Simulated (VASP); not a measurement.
# LaMg (Pm-3m) in VASP: a series of runs

LaMg is run at these levels: r2SCAN; tasks: relaxation of the atoms.

All numbers are computed with VASP 6.6.1; they aren't measurements. Logs are shortened: lines on timing, memory, paths and dates and some standing lists are left out, and cuts for length are marked.

**1. The cell of the first run**

The structure is cubic, space group Pm-3m (No. 221). Conventional cell: a = 3.987 Å, b = 3.987 Å, c = 3.987 Å, α = 90.00°, β = 90.00°, γ = 90.00°. Within 4.5 Å of La (site symmetry m-3m) lie 8 Mg at 3.45 Å and 6 La at 3.99 Å. Within 4.5 Å of Mg (site symmetry m-3m) lie 8 La at 3.45 Å and 6 Mg at 3.99 Å.

**2. Relaxation of the atoms, r2SCAN**

File POSCAR:

```
LaMg
1.0
    3.9867845500      0.0000000000      0.0000000000
    0.0000000000      3.9867845500      0.0000000000
    0.0000000000      0.0000000000      3.9867845500
La Mg
1 1
Direct
    0.5000000000      0.5000000000      0.5000000000
    0.0000000000      0.0000000000      0.0000000000
```

File INCAR.step1:

```
SYSTEM = LaMg
ALGO     = Normal         ! electronic algorithm
EDIFF    = 1E-4           ! SCF threshold, eV
ENCUT    = 520            ! plane-wave cutoff, eV
GGA      = PE             ! functional
ISMEAR   = -1             ! smearing method
LASPH    = .True.         ! aspherical terms in the spheres
LCHARG   = .False.        ! write CHGCAR
LREAL    = .False.        ! projectors in reciprocal space
LWAVE    = .True.         ! write WAVECAR
NELM     = 80             ! most SCF steps
PREC     = Accurate       ! precision mode
SIGMA    = 0.1            ! smearing width, eV
```

File INCAR.step2:

```
SYSTEM = LaMg
ALGO     = Normal         ! electronic algorithm
EDIFF    = 1E-6           ! SCF threshold, eV
EDIFFG   = -0.01          ! ionic threshold
ENCUT    = 520            ! plane-wave cutoff, eV
IBRION   = 2              ! ionic algorithm
ISIF     = 2              ! what is computed and relaxed
ISMEAR   = -1             ! smearing method
ISTART   = 1            
LASPH    = .True.         ! aspherical terms in the spheres
LCHARG   = .False.        ! write CHGCAR
LMIXTAU  = .True.       
LREAL    = .False.        ! projectors in reciprocal space
LWAVE    = .False.        ! write WAVECAR
METAGGA  = R2SCAN         ! meta-GGA
NELM     = 80             ! most SCF steps
NSW      = 50             ! ionic steps
PREC     = Accurate       ! precision mode
SIGMA    = 0.1            ! smearing width, eV
```

File KPOINTS:

```
k-points
0
Gamma
  9 9 9
  0 0 0
```

Potentials or basis: VASP PAW PBE potentials, release 64 (La, Mg).

The run is started by

```bash
$ cat potpaw_PBE.64/La/POTCAR potpaw_PBE.64/Mg/POTCAR > POTCAR
$ cp INCAR.step1 INCAR
$ mpirun -np 1 vasp_std > vasp.out
$ cp INCAR.step2 INCAR
$ mpirun -np 1 vasp_std > vasp.out
```

OUTCAR:

```text
SYSTEM = LaMg
   EDIFF = 1E-6
   EDIFFG = -0.01
   ENCUT = 520
   IBRION = 2
   ISIF = 2
   ISMEAR = -1
   ISTART = 1
   LASPH = .True.
   LREAL = .False.
   METAGGA = R2SCAN
   NELM = 80
   NSW = 50
   PREC = Accurate

 ion  position               nearest neighbor table
   1  0.500  0.500  0.500-   2 3.45   2 3.45   2 3.45   2 3.45   2 3.45   2 3.45   2 3.45   2 3.45

   2  0.000  0.000  0.000-   1 3.45   1 3.45   1 3.45   1 3.45   1 3.45   1 3.45   1 3.45   1 3.45

  LATTYP: Found a simple cubic cell.
 ALAT       =     3.9867845500

  Lattice vectors:

 A1 = (   3.9867845500,   0.0000000000,   0.0000000000)
 A2 = (   0.0000000000,   3.9867845500,   0.0000000000)
 A3 = (   0.0000000000,   0.0000000000,   3.9867845500)

Analysis of symmetry for initial positions (statically):
=====================================================================
 Subroutine PRICEL returns:
 Original cell was already a primitive cell.

 Routine SETGRP: Setting up the symmetry group for a
 simple cubic supercell.

 Subroutine GETGRP returns: Found 48 space group operations
 (whereof 48 operations were pure point group operations)
 out of a pool of 48 trial point group operations.

The static configuration has the point symmetry O_h .

Analysis of symmetry for dynamics (positions and initial velocities):
=====================================================================
 Subroutine PRICEL returns:
 Original cell was already a primitive cell.

 Routine SETGRP: Setting up the symmetry group for a
 simple cubic supercell.

 Subroutine GETGRP returns: Found 48 space group operations
 (whereof 48 operations were pure point group operations)
 out of a pool of 48 trial point group operations.

The dynamic configuration has the point symmetry O_h .

 Subroutine INISYM returns: Found 48 space group operations
 (whereof 48 operations are pure point group operations),
 and found     1 'primitive' translations

----------------------------------------------------------------------------------------

                                     Primitive cell

  volume of cell :      63.3678

  direct lattice vectors                    reciprocal lattice vectors
     3.986784550  0.000000000  0.000000000     0.250828704  0.000000000  0.000000000
     0.000000000  3.986784550  0.000000000     0.000000000  0.250828704  0.000000000
     0.000000000  0.000000000  3.986784550     0.000000000  0.000000000  0.250828704

  length of vectors
     3.986784550  3.986784550  3.986784550     0.250828704  0.250828704  0.250828704

  position of ions in fractional coordinates (direct lattice)
     0.500000000  0.500000000  0.500000000
     0.000000000  0.000000000  0.000000000

  ion indices of the primitive-cell ions
   primitive index   ion index
                 1           1
                 2           2

----------------------------------------------------------------------------------------

 KPOINTS: k-points

Automatic generation of k-mesh.
 Grid dimensions read from file:
 generate k-points for:    9    9    9

 Generating k-lattice:

  Cartesian coordinates                     Fractional coordinates (reciprocal lattice)
     0.027869856  0.000000000  0.000000000     0.111111111  0.000000000  0.000000000
     0.000000000  0.027869856  0.000000000     0.000000000  0.111111111  0.000000000
     0.000000000  0.000000000  0.027869856     0.000000000  0.000000000  0.111111111

  Length of vectors
     0.027869856  0.027869856  0.027869856

  Shift w.r.t. Gamma in fractional coordinates (k-lattice)
     0.000000000  0.000000000  0.000000000

 Subroutine IBZKPT returns following result:
 ===========================================

 Found     35 irreducible k-points:

 Following reciprocal coordinates:
            Coordinates               Weight
  0.000000  0.000000  0.000000      1.000000
  0.111111  0.000000  0.000000      6.000000
  0.222222  0.000000  0.000000      6.000000
  0.333333  0.000000  0.000000      6.000000
  0.444444  0.000000  0.000000      6.000000
  0.111111  0.111111  0.000000     12.000000
[... 16 lines left out ...]
  0.333333  0.333333  0.111111     24.000000
  0.444444  0.333333  0.111111     48.000000
 [... further k-points ...]
   k-points           NKPTS =     35   k-points in BZ     NKDIM =     35   number of bands    NBANDS=     10
   number of dos      NEDOS =    301   number of ions     NIONS =      2
   total plane-waves  NPLWV =  27000
   dimension x,y,z NGX =    30 NGY =   30 NGZ =   30
   dimension x,y,z NGXF=    60 NGYF=   60 NGZF=   60
   ions per type =               1   1
   NGX,Y,Z   is equivalent  to a cutoff of  12.51, 12.51, 12.51 a.u.
   NGXF,Y,Z  is equivalent  to a cutoff of  25.02, 25.02, 25.02 a.u.
 SYSTEM =  LaMg
   PREC   = accura    normal or accurate (medium, high low for compatibility)
   ISTART =      1    job   : 0-new  1-cont  2-samecut
   ICHARG =      0    charge: 1-file 2-atom 10-const
   ISPIN  =      1    spin polarized calculation?
   LNONCOLLINEAR =      F non collinear calculations
   LSORBIT =      F    spin-orbit coupling
   LASPH  =      T    aspherical Exc in radial PAW
   ENCUT  =  520.0 eV  38.22 Ry    6.18 a.u.   7.41  7.41  7.41*2*pi/ulx,y,z
   NELM   =     80;   NELMIN=  2; NELMDL=  0     # of ELM steps
   EDIFF  = 0.1E-05   stopping-criterion for ELM
   LREAL  =      F    real-space projection
   EDIFFG = -.1E-01   stopping-criterion for IOM
   NSW    =     50    number of steps for IOM
   IBRION =      2    ionic relax: 0-MD 1-quasi-New 2-CG
   NFREE  =      1    steps in history (QN), initial steepest desc. (CG)
   ISIF   =      2    stress and relaxation
   ISYM   =      2    0-nonsym 1-usesym 2-fastsym
   POTIM  = 0.5000    time-step for ionic-motion
   TEBEG  =    0.0;   TEEND  =   0.0 temperature during run
   PSTRESS=    0.0 pullay stress
   NELECT =      13.0000    total number of electrons
   NUPDOWN=      -1.0000    fix difference up-down
   EMIN   =  10.00;   EMAX   =-10.00  energy-range for DOS
   EFERMI =   0.00;   METHOD = LEGACY
   ISMEAR =    -1;   SIGMA  =   0.10  broadening in eV -4-tet -1-fermi 0-gaus
   EFERMI_NEDOS =   21; number of points for ismear=-14 and -15
   IALGO  =     38    algorithm
   IMIX   =      4    mixing-type and parameters
     AMIX     =   0.40;   BMIX     =  1.00
     AMIX_MAG =   1.60;   BMIX_MAG =  1.00
  volume/ion in A,a.u.               =      31.68       213.81
  Fermi-wavevector in a.u.,A,eV,Ry     =   0.965532  1.824590 12.684050  0.932251
  Thomas-Fermi vector in A             =   2.095256
   LORBIT       =      0    0 simple, 1 ext, 2 COOP (PROOUT), +10 PAW based schemes
   METAGGA = R2SCAN    functional components
   LHFCALC =     F    Hartree Fock is set to
   AEXX    =    0.0000 exact exchange contribution
   IVDW    =     0    specifies the selected vdW correction
   LEPSILON=     F    determine dielectric tensor
   LRPA    =     F    only Hartree local field effects (RPA)
 conjugate gradient relaxation of ions
 non-spin polarized calculation
  energy-cutoff  :      520.00
  volume of cell :       63.37
 maximum number of plane-waves:      1743
 NGX is ok and might be reduce to    30
   NGX = 15   NGY = 15   NGZ = 15

 number of electron      12.9999997 magnetization

 Free energy of the ion-electron system (eV)
  ---------------------------------------------------
  ext. energy  EPLUGINS =         0.00000000
  ---------------------------------------------------
  free energy    TOTEN  =       -34.18107886 eV

  energy without entropy =      -34.10995917  energy(sigma->0) =      -34.14551901

 E-fermi :   5.3953     XC(G=0):  -9.5500

 val. band max:        5.3127022035   @ k =   0.2222   0.2222   0.2222
 cond. band min:       5.4042568304   @ k =   0.2222   0.2222   0.1111
 fundamental gap:      0.0915546269
 Fermi energy:         5.3953341276

 k-point     1 :       0.0000    0.0000    0.0000
  band No.  band energies     occupation
      1     -28.7665      2.00000
      2     -11.8166      2.00000
      3     -11.8166      2.00000
      4     -11.8166      2.00000
      5       0.3570      2.00000
      6       4.8975      1.98632
      7       4.8975      1.98632
      8       7.3211      0.00000
      9       7.3211      0.00000
     10       7.3211      0.00000

 k-point     2 :       0.1111    0.0000    0.0000
  band No.  band energies     occupation
      1     -28.7624      2.00000
      2     -11.8768      2.00000
      3     -11.8111      2.00000
      4     -11.8111      2.00000
      5       0.5298      2.00000
      6       4.9647      1.97340
      7       4.9705      1.97184
      8       7.2509      0.00000
      9       7.3021      0.00000
     10       7.3284      0.00000

 k-point     3 :       0.2222    0.0000    0.0000
  band No.  band energies     occupation
      1     -28.7522      2.00000
      2     -12.0250      2.00000
      3     -11.7972      2.00000
      4     -11.7972      2.00000
      5       1.0137      2.00000
      6       4.9529      1.97632
      7       5.1753      1.80047
      8       7.1369      0.00000
      9       7.2083      0.00000
     10       7.2107      0.00000

 k-point     4 :       0.3333    0.0000    0.0000
  band No.  band energies     occupation
      1     -28.7405      2.00000
      2     -12.1870      2.00000
      3     -11.7813      2.00000
      4     -11.7813      2.00000
      5       1.7323      2.00000
      6       4.4507      1.99984
      7       5.4606      0.68474
      8       6.9856      0.00000
      9       6.9857      0.00000
     10       7.1979      0.00000
[... 222 lines left out ...]
 k-point    22 :       0.4444    0.2222    0.1111
  band No.  band energies     occupation
      1     -28.7152      2.00000
      2     -12.2477      2.00000
      3     -11.9580      2.00000
      4     -11.8065      2.00000
      5       2.7931      2.00000
      6       4.0273      2.00000
      7       5.5377      0.38810
      8       6.3162      0.00020
      9       7.1367      0.00000
     10       7.2860      0.00000

 k-point    23 :       0.3333    0.3333    0.1111
  band No.  band energies     occupation
      1     -28.7114      2.00000
      2     -12.1318      2.00000
      3     -12.1168      2.00000
      4     -11.8011      2.00000
      5       2.5362      2.00000
      6       4.5522      1.99956
      7       5.4935      0.54531
      8       6.4283      0.00007
      9       7.0287      0.00000
     10       7.2296      0.00000

 k-point    24 :       0.4444    0.3333    0.1111
  band No.  band energies     occupation
      1     -28.7039      2.00000
      2     -12.2210      2.00000
      3     -12.1081      2.00000
      4     -11.7903      2.00000
      5       2.6830      2.00000
      6       4.5451      1.99959
      7       5.4169      0.89275
      8       6.3141      0.00020
      9       7.2051      0.00000
     10       7.3120      0.00000

 [... further k-points ...]

------------------------ aborting loop because EDIFF is reached ----------------------------------------

  FORCE on cell =-STRESS in cart. coord.  units (eV):
  Direction    XX          YY          ZZ          XY          YZ          ZX
  --------------------------------------------------------------------------------------
  -------------------------------------------------------------------------------------
  Total       -0.0548042     -0.0548042     -0.0548042     -0.0000000     -0.0000000      0.0000000
  in kB       -1.3856581     -1.3856581     -1.3856581     -0.0000000     -0.0000000      0.0000000
  external PRESSURE =      -1.3856581 kB  Pullay stress =       0.0000000 kB

 VOLUME and BASIS-vectors are now :
 -----------------------------------------------------------------------------
  energy-cutoff  :      520.00
  volume of cell :       63.37
      direct lattice vectors                 reciprocal lattice vectors
     3.986784550  0.000000000  0.000000000     0.250828704  0.000000000  0.000000000
     0.000000000  3.986784550  0.000000000     0.000000000  0.250828704  0.000000000
     0.000000000  0.000000000  3.986784550     0.000000000  0.000000000  0.250828704

 POSITION                                       TOTAL-FORCE (eV/Angst)
 -----------------------------------------------------------------------------------
      1.99339      1.99339      1.99339         0.000000      0.000000      0.000000
      0.00000      0.00000      0.00000         0.000000      0.000000      0.000000
 -----------------------------------------------------------------------------------
    total drift:                               -0.000000      0.000000      0.000000

  FREE ENERGIE OF THE ION-ELECTRON SYSTEM (eV)
  ---------------------------------------------------
  free  energy   TOTEN  =       -34.1810788620 eV

  energy  without entropy=      -34.1099591662  energy(sigma->0) =      -34.14551901

 reached required accuracy - stopping structural energy minimisation
```

Run time: 1.7 min. Hardware: 1 thread of Oxide Virtual Turin-like, shared host; peak memory 0.17 GiB.

What came out:

* Free energy: -34.1811 eV
* Pressure after relaxing: -0.1 GPa

Final structure:
```
CELL_PARAMETERS angstrom
3.98678 0.00000 0.00000
0.00000 3.98678 0.00000
0.00000 0.00000 3.98678
ATOMIC_POSITIONS crystal
La 0.50000 0.50000 0.50000
Mg 0.00000 0.00000 0.00000
```

Caveat: the relaxation stopped at its first step, so nothing moved; the PAW data sets were made with another functional, which shifts forces and pressure a little; spin-orbit coupling is left out, which moves the levels of the heavy elements.

**3. Relaxation of the atoms, r2SCAN**

This run uses another cell than the first one, of 32.32 Å³/atom, 1.020 times its volume.

File POSCAR:

```
LaMg
1.0
    4.0131878600      0.0000000000      0.0000000000
    0.0000000000      4.0131878600      0.0000000000
    0.0000000000      0.0000000000      4.0131878600
La Mg
1 1
Direct
    0.5000000000      0.5000000000      0.5000000000
    0.0000000000      0.0000000000      0.0000000000
```

File INCAR.step1:

```
SYSTEM = LaMg
  PREC = Accurate
  ENCUT = 520
  ISMEAR = -1
  SIGMA = 0.1
  LREAL = .FALSE.
  LASPH = .TRUE.
  NELM = 60
  GGA = PE
  ALGO = Normal
  EDIFF = 1E-4
  LWAVE = .TRUE.
  LCHARG = .FALSE.
```

File INCAR.step2:

```
SYSTEM = LaMg
  PREC = Accurate
  ENCUT = 520
  EDIFF = 1E-6
  ISMEAR = -1
  SIGMA = 0.1
  LREAL = .FALSE.
  LASPH = .TRUE.
  NELM = 60
  ALGO = Normal
  ISIF = 2
  LWAVE = .FALSE.
  LCHARG = .FALSE.
  METAGGA = R2SCAN
  LMIXTAU = .TRUE.
  IBRION = 2
  NSW = 50
  EDIFFG = -0.01
  ISTART = 1
```

File KPOINTS:

```
Automatic mesh
0
G
  9 9 9
  0 0 0
```

Potentials or basis: VASP PAW PBE potentials, release 64 (La, Mg).

The run is started by

```bash
$ cat potpaw_PBE.64/La/POTCAR potpaw_PBE.64/Mg/POTCAR > POTCAR
$ cp INCAR.step1 INCAR
$ mpirun -np 1 vasp_std > vasp.out
$ cp INCAR.step2 INCAR
$ mpirun -np 1 vasp_std > vasp.out
```

It took 1.7 min on 1 thread of Oxide Virtual Turin-like, shared host; peak memory 0.17 GiB.

The run converged. Its results:

```
Free energy             : -34.1774 eV
Pressure after relaxing : -0.8 GPa
```

Final structure:
```
La Mg
1.0
     4.01319    0.00000    0.00000
     0.00000    4.01319    0.00000
     0.00000    0.00000    4.01319
La Mg
1 1
Direct
  0.50000 0.50000 0.50000
  0.00000 0.00000 0.00000
```

Levels at points of the mesh, in eV from the Fermi level:
```tsv
k point	band 3	band 4	band 5	band 6	band 7	band 8	band 9	band 10
(0.00, 0.00, 0.00)	-17.27	-17.27	-5.01	-0.47	-0.47	1.88	1.88	1.88
```

Caveat: the relaxation stopped at its first step, so nothing moved; the PAW data sets were made with another functional, which shifts forces and pressure a little; spin-orbit coupling is left out, which moves the levels of the heavy elements.
